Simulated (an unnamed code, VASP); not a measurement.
**TiAs: VASP beside the unnamed code**

Aim: how closely do two programs agree when they are given the same cell, functional and k mesh?

Method: plane waves, with VASP 6.6.1 beside it; relaxation of cell and atoms at LDA, in the unnamed code.

The database entry behind the starting cell differs from later determinations by our own check (an axis about 2.0 % long against later determinations), so it need not match the best structure at ambient conditions.

## Step 1: Starting point

The structure is hexagonal, space group P6_3/mmc (No. 194). Conventional cell: a = 3.567 Å, b = 3.567 Å, c = 11.872 Å, α = 90.00°, β = 90.00°, γ = 120.00°. As has 6 Ti at 2.59 Å nearest. As has 6 Ti at 2.48 Å nearest. Ti has 6 As at 2.48 to 2.59 Å nearest. Farther neighbours are not listed.

As a file:

```cif
data_structure
_symmetry_space_group_name_H-M 'P 1'
_symmetry_Int_Tables_number 1
_cell_length_a 3.5670
_cell_length_b 3.5670
_cell_length_c 11.8722
_cell_angle_alpha 90.000
_cell_angle_beta 90.000
_cell_angle_gamma 120.000
_cell_volume 130.82
loop_
_atom_site_label
_atom_site_type_symbol
_atom_site_fract_x
_atom_site_fract_y
_atom_site_fract_z
_atom_site_occupancy
As1 As 0.66667 0.33333 0.25000 1
As2 As 0.33333 0.66667 0.75000 1
As3 As 0.00000 0.00000 0.50000 1
As4 As 0.00000 0.00000 0.00000 1
Ti5 Ti 0.66667 0.33333 0.88288 1
Ti6 Ti 0.33333 0.66667 0.38288 1
Ti7 Ti 0.66667 0.33333 0.61712 1
Ti8 Ti 0.33333 0.66667 0.11712 1
```

## Step 2: VASP: relaxation of cell and atoms, LDA

The relaxed volume is the usual yardstick between codes: its relative difference is about their pressure difference at one cell divided by the bulk modulus.

Lines of VASP's logs that name or quote its potential files are left out.

INCAR

```
SYSTEM = TiAs
PREC = Accurate
ENCUT = 350
EDIFF = 1E-08
NELM = 120
ISMEAR = 1
SIGMA = 0.2
LREAL = .FALSE.
ALGO = Fast
GGA = CA
NBANDS = 42
LORBIT = 11
LWAVE = .FALSE.
LCHARG = .FALSE.
KPAR = 4
IBRION = 1
NSW = 30
ISIF = 3
EDIFFG = -0.002
POTIM = 0.4
```

POSCAR

```
TiAs
1.0
    3.5670068903      0.0000000000      0.0000000000
   -1.7835034451      3.0891185824      0.0000000000
    0.0000000000      0.0000000000     11.8722104185
As Ti
4 4
Direct
    0.6666666667      0.3333333333      0.2500000000
    0.3333333333      0.6666666667      0.7500000000
    0.0000000000      0.0000000000      0.5000000000
    0.0000000000      0.0000000000      0.0000000000
    0.6666666667      0.3333333333      0.8828775279
    0.3333333333      0.6666666667      0.3828775279
    0.6666666667      0.3333333333      0.6171224721
    0.3333333333      0.6666666667      0.1171224721
```

KPOINTS

```
Automatic mesh
0
Gamma
11 11 3
0 0 0
```

PAW data sets: As and Ti_sv (LDA family, release 64).

On the command line:

```bash
> mpirun -np 4 vasp_std
```

Numbers of over 12 decimals in the logs are rounded to 6 here.

Output:

```text
[banner, memory and clock lines left out]
running    4 mpi-ranks, on    1 nodes
 distrk:  each k-point on    1 cores,    4 groups
 distr:  one band on    1 cores,    1 groups

 POSCAR found type information on POSCAR AsTi
 POSCAR found :  2 types and       8 ions
 LDA part: xc-table for (Slater(with rela. corr.)+CA(PZ))
 , standard interpolation
 POSCAR, INCAR and KPOINTS ok, starting setup
 FFT: planning ... GRIDC
 FFT: planning ... GRID_SOFT
 FFT: planning ... GRID
 WAVECAR not read
 entering main loop
       N       E                     dE             d eps       ncg     rms          rms(c)
DAV:   1     0.718256783113E+03    0.71826E+03   -0.26685E+04  2688   0.139E+03
DAV:   2     0.357236599594E+02   -0.68253E+03   -0.66783E+03  2718   0.468E+02
DAV:   3    -0.616874011580E+02   -0.97411E+02   -0.95949E+02  4110   0.154E+02
DAV:   4    -0.718065789664E+02   -0.10119E+02   -0.10074E+02  3952   0.444E+01
DAV:   5    -0.723537373113E+02   -0.54716E+00   -0.54675E+00  3992   0.959E+00    0.233E+01
RMM:   6    -0.631212055489E+02    0.92325E+01   -0.56112E+01  3602   0.397E+01    0.413E+00
RMM:   7    -0.639599115799E+02   -0.83871E+00   -0.10794E+01  3936   0.108E+01    0.397E+00
RMM:   8    -0.640814491858E+02   -0.12154E+00   -0.26788E+00  3990   0.545E+00    0.369E+00
RMM:   9    -0.657652684512E+02   -0.16838E+01   -0.16211E+01  4026   0.220E+01    0.884E+00
RMM:  10    -0.638406686904E+02    0.19246E+01   -0.55006E+00  3732   0.146E+01    0.164E+00
RMM:  11    -0.639429535187E+02   -0.10228E+00   -0.22255E+00  3699   0.473E+00    0.983E-01
RMM:  12    -0.639691531264E+02   -0.26200E-01   -0.37230E-01  3915   0.211E+00    0.110E+00
RMM:  13    -0.639753759426E+02   -0.62228E-02   -0.11556E-01  4555   0.103E+00    0.115E+00
RMM:  14    -0.639854652227E+02   -0.10089E-01   -0.63907E-02  4433   0.670E-01    0.133E+00
RMM:  15    -0.639480574973E+02    0.37408E-01   -0.11086E-01  3981   0.172E+00    0.605E-01
WARNING in EDDRMM: call to ZHEGV failed, returncode =   8  4     32
RMM:  16    -0.639490887684E+02   -0.10313E-02   -0.44562E-02  3860   0.590E-01    0.409E-01
RMM:  17    -0.639516476387E+02   -0.25589E-02   -0.70179E-03  3815   0.386E-01    0.490E-01
RMM:  18    -0.639529694101E+02   -0.13218E-02   -0.61336E-03  4059   0.238E-01    0.522E-01
RMM:  19    -0.639523321878E+02    0.63722E-03   -0.28834E-03  4203   0.204E-01    0.472E-01
RMM:  20    -0.639507623195E+02    0.15699E-02   -0.91169E-03  3938   0.336E-01    0.294E-01
RMM:  21    -0.639509438115E+02   -0.18149E-03   -0.25667E-03  4517   0.132E-01    0.263E-01
RMM:  22    -0.639511400823E+02   -0.19627E-03   -0.10504E-03  4039   0.101E-01    0.239E-01
RMM:  23    -0.639514681376E+02   -0.32806E-03   -0.94689E-04  4000   0.119E-01    0.218E-01
RMM:  24    -0.639507343494E+02    0.73379E-03   -0.22087E-03  4248   0.217E-01    0.114E-01
RMM:  25    -0.639507288356E+02    0.55138E-05   -0.20569E-03  4209   0.135E-01    0.258E-02
RMM:  26    -0.639507505003E+02   -0.21665E-04   -0.25714E-04  4099   0.575E-02    0.137E-02
RMM:  27    -0.639507687887E+02   -0.18288E-04   -0.23017E-04  4290   0.463E-02    0.106E-02
RMM:  28    -0.639507792279E+02   -0.10439E-04   -0.12980E-04  4376   0.320E-02    0.528E-03
RMM:  29    -0.639507896124E+02   -0.10385E-04   -0.11790E-04  4285   0.245E-02    0.348E-03
 num prob  num prob  num prob  num prob  num prob RMM:  30    -0.639507954937E+02   -0.58813E-05   -0.67265E-05  4495   0.204E-02    0.306E-03
 num prob  num prob  num prob  num prob  num prob  num prob RMM:  31    -0.639508016884E+02   -0.61948E-05   -0.70163E-05  4130   0.178E-02    0.141E-03
 num prob  num prob  num prob  num prob  num prob  num prob WARNING in EDDRMM: call to ZHEGV failed, returncode =   8  4      9
 num prob  num prob  num prob  num prob  num prob  num prob  num prob  num prob RMM:  32    -0.639508058349E+02   -0.41465E-05   -0.48009E-05  4214   0.156E-02    0.259E-04
 num prob  num prob  num prob  num prob  num prob  num prob  num prob  num prob  num prob  num prob  num prob  num prob  num prob  num prob  num prob  num prob  num prob RMM:  33    -0.639508097109E+02   -0.38759E-05   -0.43950E-05  4163   0.141E-02    0.146E-03
 num prob  num prob  num prob  num prob  num prob  num prob  num prob  num prob  num prob  num prob  num prob  num prob  num prob  num prob  num prob  num prob  num prob  num prob  num prob  num prob  num prob  num prob  num prob  num prob  num prob  num prob  num prob  num prob  num prob  num prob  num prob  num prob  num prob  num prob  num prob  num prob  num prob  num prob  num prob  num prob  num prob  num prob  num prob  num prob  num prob  num prob  num prob  num prob  num prob  num prob  num prob  num prob RMM:  34    -0.639508127639E+02   -0.30531E-05   -0.34762E-05  3455   0.121E-02    0.152E-03
 num prob  num prob  num prob  num prob  num prob  num prob WARNING in EDDRMM: call to ZHEGV failed, returncode =   6  3     21
[...]
num prob  num prob  num prob  num prob  num prob  num prob  num prob  num prob  num prob  num prob  num prob  num prob  num prob  num prob  num prob  num prob  num prob  num prob  num prob  num prob  num prob  num prob  num prob  num prob  num prob RMM:   3    -0.639508495905E+02   -0.25725E-07   -0.59207E-07  3528   0.339E-03    0.654E-04
 num prob  num prob  num prob  num prob  num prob  num prob  num prob  num prob  num prob  num prob  num prob  num prob  num prob  num prob  num prob  num prob  num prob  num prob  num prob  num prob  num prob  num prob  num prob  num prob  num prob  num prob  num prob  num prob  num prob  num prob  num prob  num prob  num prob  num prob  num prob  num prob  num prob  num prob  num prob  num prob  num prob  num prob  num prob RMM:   4    -0.639508495701E+02    0.20387E-07   -0.12838E-07  2855   0.227E-03    0.232E-04
 num prob  num prob  num prob  num prob  num prob  num prob  num prob  num prob  num prob  num prob  num prob  num prob  num prob  num prob  num prob  num prob  num prob  num prob  num prob  num prob  num prob  num prob  num prob  num prob  num prob  num prob  num prob  num prob  num prob  num prob  num prob  num prob  num prob  num prob  num prob  num prob  num prob  num prob  num prob  num prob  num prob  num prob  num prob  num prob  num prob  num prob  num prob  num prob  num prob  num prob  num prob  num prob  num prob  num prob  num prob  num prob  num prob  num prob  num prob  num prob RMM:   5    -0.639508495732E+02   -0.30559E-08   -0.11842E-07  2527   0.180E-03    0.141E-04
 num prob  num prob  num prob  num prob  num prob  num prob  num prob  num prob  num prob  num prob  num prob  num prob  num prob  num prob  num prob  num prob  num prob  num prob  num prob  num prob  num prob  num prob  num prob  num prob  num prob  num prob  num prob  num prob  num prob  num prob  num prob  num prob  num prob  num prob  num prob  num prob  num prob  num prob  num prob  num prob  num prob  num prob  num prob  num prob  num prob  num prob  num prob  num prob  num prob  num prob  num prob  num prob  num prob  num prob  num prob  num prob  num prob  num prob RMM:   6    -0.639508495689E+02    0.42646E-08   -0.57995E-08  2108   0.158E-03
   4 F= -.63950850E+02 E0= -.63954684E+02  d E =-.281389E-06
 BRION: g(F)=  0.281E-06 g(S)=  0.171E-05 retain N=  2 mean eig= 3.14
 eig:   0.291  5.994
 bond charge predicted
       N       E                     dE             d eps       ncg     rms          rms(c)
DAV:   1    -0.639508509695E+02   -0.13963E-05   -0.88861E-05  3592   0.108E-01    0.972E-03
RMM:   2    -0.639508502578E+02    0.71167E-06   -0.14109E-05  3342   0.288E-02    0.405E-03
RMM:   3    -0.639508503375E+02   -0.79708E-07   -0.44242E-06  4115   0.119E-02    0.178E-03
RMM:   4    -0.639508503093E+02    0.28193E-07   -0.96841E-07  3913   0.662E-03    0.106E-03
 num prob  num prob  num prob  num prob  num prob  num prob  num prob  num prob  num prob  num prob  num prob  num prob  num prob  num prob  num prob  num prob  num prob  num prob  num prob  num prob  num prob  num prob  num prob  num prob  num prob  num prob  num prob  num prob  num prob  num prob  num prob  num prob  num prob  num prob  num prob  num prob  num prob  num prob  num prob  num prob  num prob  num prob  [...]
 num prob  num prob  num prob  num prob  num prob  num prob  num prob  num prob  num prob  num prob  num prob  num prob  num prob  num prob  num prob  num prob  num prob  num prob  num prob  num prob  num prob  num prob  num prob  num prob  num prob  num prob  num prob  num prob  num prob  num prob  num prob  num prob  num prob  num prob  num prob  num prob  num prob  num prob  num prob  num prob  num prob  num prob  [...]
 num prob  num prob  num prob  num prob  num prob  num prob  num prob  num prob  num prob  num prob  num prob  num prob  num prob  num prob  num prob  num prob  num prob  num prob  num prob  num prob  num prob  num prob  num prob  num prob  num prob  num prob  num prob  num prob  num prob  num prob  num prob  num prob  num prob  num prob  num prob  num prob  num prob  num prob  num prob  num prob  num prob  num prob  [...]
 num prob  num prob  num prob  num prob  num prob  num prob  num prob  num prob  num prob  num prob  num prob  num prob  num prob  num prob  num prob  num prob  num prob  num prob  num prob  num prob  num prob  num prob  num prob  num prob  num prob  num prob  num prob  num prob  num prob  num prob  num prob  num prob  num prob  num prob  num prob  num prob  num prob  num prob  num prob  num prob  num prob  num prob  num prob  num prob  num prob  num prob  num prob  num prob  num prob  num prob  num prob  num prob  num prob  num prob RMM:   8    -0.639508502923E+02    0.10195E-08   -0.18942E-07  2971   0.298E-03    0.150E-04
 num prob  num prob  num prob  num prob  num prob  num prob  num prob  num prob  num prob  num prob  num prob  num prob  num prob  num prob  num prob  num prob  num prob  num prob  num prob  num prob  num prob  num prob  num prob  num prob  num prob  num prob  num prob  num prob  num prob  num prob  num prob  num prob  num prob  num prob  num prob  num prob  num prob  num prob  num prob  num prob  num prob  num prob  [...]
 num prob  num prob  num prob  num prob  num prob  num prob  num prob  num prob  num prob  num prob  num prob  num prob  num prob  num prob  num prob  num prob  num prob  num prob  num prob  num prob  num prob  num prob  num prob  num prob  num prob  num prob  num prob  num prob  num prob  num prob  num prob  num prob  num prob  num prob  num prob  num prob  num prob  num prob  num prob  num prob  num prob  num prob  [...]
 num prob  num prob  num prob  num prob  num prob  num prob  num prob  num prob  num prob  num prob  num prob  num prob  num prob  num prob  num prob  num prob  num prob  num prob  num prob  num prob  num prob  num prob  num prob  num prob  num prob  num prob  num prob  num prob  num prob  num prob  num prob  num prob  num prob  num prob  num prob  num prob  num prob  num prob  num prob  num prob  num prob  num prob  [...]
 num prob  num prob  num prob  num prob  num prob  num prob  num prob  num prob  num prob  num prob  num prob  num prob  num prob  num prob  num prob  num prob  num prob  num prob  num prob  num prob  num prob  num prob  num prob  num prob  num prob  num prob  num prob  num prob  num prob  num prob  num prob  num prob  num prob  num prob  num prob  num prob  num prob  num prob  num prob  num prob  num prob  num prob  [...]
   5 F= -.63950850E+02 E0= -.63954682E+02  d E =-.701667E-06
 BRION: g(F)=  0.142E-06 g(S)=  0.480E-06 retain N=  1 mean eig= 1.16
 eig:   1.157
 reached required accuracy - stopping structural energy minimisation
```

Hardware: 4 MPI ranks of Intel Xeon Platinum 8488C (Sapphire Rapids), shared host.

OUTCAR, selected parts (step 2):

```text
ion  position               nearest neighbor table
   1  0.667  0.333  0.250-   6 2.59   8 2.59   6 2.59   8 2.59   6 2.59   8 2.59
   2  0.333  0.667  0.750-   5 2.59   7 2.59   5 2.59   7 2.59   5 2.59   7 2.59
   3  0.000  0.000  0.500-   6 2.48   7 2.48   6 2.48   7 2.48   7 2.48   6 2.48
   4  0.000  0.000  0.000-   5 2.48   8 2.48   8 2.48   5 2.48   5 2.48   8 2.48
   5  0.667  0.333  0.883-   4 2.48   4 2.48   4 2.48   2 2.59   2 2.59   2 2.59
   6  0.333  0.667  0.383-   3 2.48   3 2.48   3 2.48   1 2.59   1 2.59   1 2.59
   7  0.667  0.333  0.617-   3 2.48   3 2.48   3 2.48   2 2.59   2 2.59   2 2.59
   8  0.333  0.667  0.117-   4 2.48   4 2.48   4 2.48   1 2.59   1 2.59   1 2.59

  LATTYP: Found a hexagonal cell.
 ALAT       =     3.5670068903
 C/A-ratio  =     3.3283396370

 Subroutine GETGRP returns: Found 24 space group operations
 (whereof 12 operations were pure point group operations)

The static configuration has the point symmetry D_3d.
 The point group associated with its full space group is D_6h.

 Found     32 irreducible k-points:

   k-points           NKPTS =     32   k-points in BZ     NKDIM =     32   number of bands    NBANDS=     42

   dimension x,y,z NGX =    24 NGY =   24 NGZ =   72
   dimension x,y,z NGXF=    48 NGYF=   48 NGZF=  144

   ENCUT  =  350.0 eV  25.72 Ry    5.07 a.u.   5.44  5.44 18.11*2*pi/ulx,y,z

   NELECT =      68.0000    total number of electrons

 k-points in reciprocal lattice and weights: Automatic mesh
   0.00000000  0.00000000  0.00000000       0.003
   0.09090909 -0.00000000  0.00000000       0.017
   0.18181818 -0.00000000  0.00000000       0.017
   0.27272727  0.00000000  0.00000000       0.017
   0.36363636  0.00000000  0.00000000       0.017
   0.45454545 -0.00000000  0.00000000       0.017
   0.09090909  0.09090909  0.00000000       0.017
   0.18181818  0.09090909  0.00000000       0.033
   0.27272727  0.09090909  0.00000000       0.033
[...]
0.27272727  0.27272727  0.33333333       0.033
   0.36363636  0.27272727  0.33333333       0.033

 average (electrostatic) potential at core
       1 -49.2377       2 -49.2377       3 -49.4331       4 -49.4331       5 -72.7081
       6 -72.7081       7 -72.7081       8 -72.7081

 E-fermi :   8.4475

 k-point     1 :       0.0000    0.0000    0.0000
  band No.  band energies     occupation
    ...
     30       7.5916      2.00000
     31       8.1468      2.05500
     32       8.1468      2.05500
     33       8.2527      2.04443
     34       8.2527      2.04443
     35       8.8739     -0.01019
     36       8.8739     -0.01019
     37       8.9708     -0.00135
     38       8.9708     -0.00135
     39       9.1568     -0.00001
    ...

 k-point     2 :       0.0909   -0.0000    0.0000
  band No.  band energies     occupation
    ...
     30       7.4031      2.00000
     31       7.7090      2.00000
     32       7.7880      2.00003
     33       7.8482      2.00019
     34       8.3457      1.74971
     35       8.5121      0.48325
     36       8.8366     -0.01897
     37       8.9057     -0.00559
     38       8.9442     -0.00249
     39       9.5932     -0.00000
    ...

 k-point     3 :       0.1818   -0.0000    0.0000
  band No.  band energies     occupation
    ...
     30       6.6441      2.00000
     31       6.8895      2.00000
     32       7.4178      2.00000
     33       7.5641      2.00000
     34       8.1789      2.06728
     35       8.6108      0.01174
     36       8.8136     -0.02655
     37       8.8196     -0.02443
     38       8.9415     -0.00264
     39       9.6231     -0.00000
    ...

  Total        0.0025536      0.0025536     -0.0092966      0.0000000      0.0000000      0.0000000
  in kB        0.0312795      0.0312795     -0.1138773      0.0000000      0.0000000      0.0000000
  external PRESSURE =      -0.0171061 kB  Pullay stress =       0.0000000 kB

  energy-cutoff  :      350.00
  volume of cell :      130.80
      direct lattice vectors                 reciprocal lattice vectors
     3.567340420  0.000000000  0.000000000     0.280320878  0.161843335 -0.000000000
    -1.783670210  3.089407428 -0.000000000    -0.000000000  0.323686669 -0.000000000
     0.000000000  0.000000000 11.867971191    -0.000000000 -0.000000000  0.084260400

 POSITION                                       TOTAL-FORCE (eV/Angst)
 -----------------------------------------------------------------------------------
      1.78367      1.02980      2.96699         0.000000      0.000000      0.000000
     -0.00000      2.05960      8.90098         0.000000      0.000000      0.000000
      0.00000      0.00000      5.93399         0.000000      0.000000      0.000000
      0.00000     -0.00000     -0.00000         0.000000      0.000000      0.000000
      1.78367      1.02980     10.47842         0.000000     -0.000000      0.000960
     -0.00000      2.05960      4.54444         0.000000      0.000000      0.000960
      1.78367      1.02980      7.32353        -0.000000      0.000000     -0.000960
     -0.00000      2.05960      1.38955        -0.000000      0.000000     -0.000960
 -----------------------------------------------------------------------------------
    total drift:                               -0.000000      0.000000      0.000000

  FREE ENERGIE OF THE ION-ELECTRON SYSTEM (eV)
  ---------------------------------------------------
  free  energy   TOTEN  =       -63.9508502706 eV

  energy  without entropy=      -63.9623459409  energy(sigma->0) =      -63.95468216

 reached required accuracy - stopping structural energy minimisation

 total charge
# of ion       s       p       d       tot
------------------------------------------
    1        1.216   1.643   0.047   2.906
    2        1.216   1.643   0.047   2.906
    3        1.220   1.733   0.069   3.022
    4        1.220   1.733   0.069   3.022
    5        2.165   6.144   2.037  10.347
    6        2.165   6.144   2.037  10.347
    7        2.165   6.144   2.037  10.347
    8        2.165   6.144   2.037  10.347
--------------------------------------------------
tot         13.533  31.330   8.380  53.243

[... 3 further parts left out ...]
```

The run keeps the 24 symmetry operations of its start, so it cannot find a distortion of lower symmetry.

[end of part 1 of 2]

[Lines on the potential files, build, host, timing and source positions are cut from VASP's logs without a mark.]

[Logs are printed without paths, hosts, clocks, repeated set-up lines and the standing remarks that a program may print on its own settings, such as how far it seeks lower states.]

[Hosts, paths, dates, database ids (printed as entryN), source tags and the programs' standing remarks are cut or masked in the printed files.]
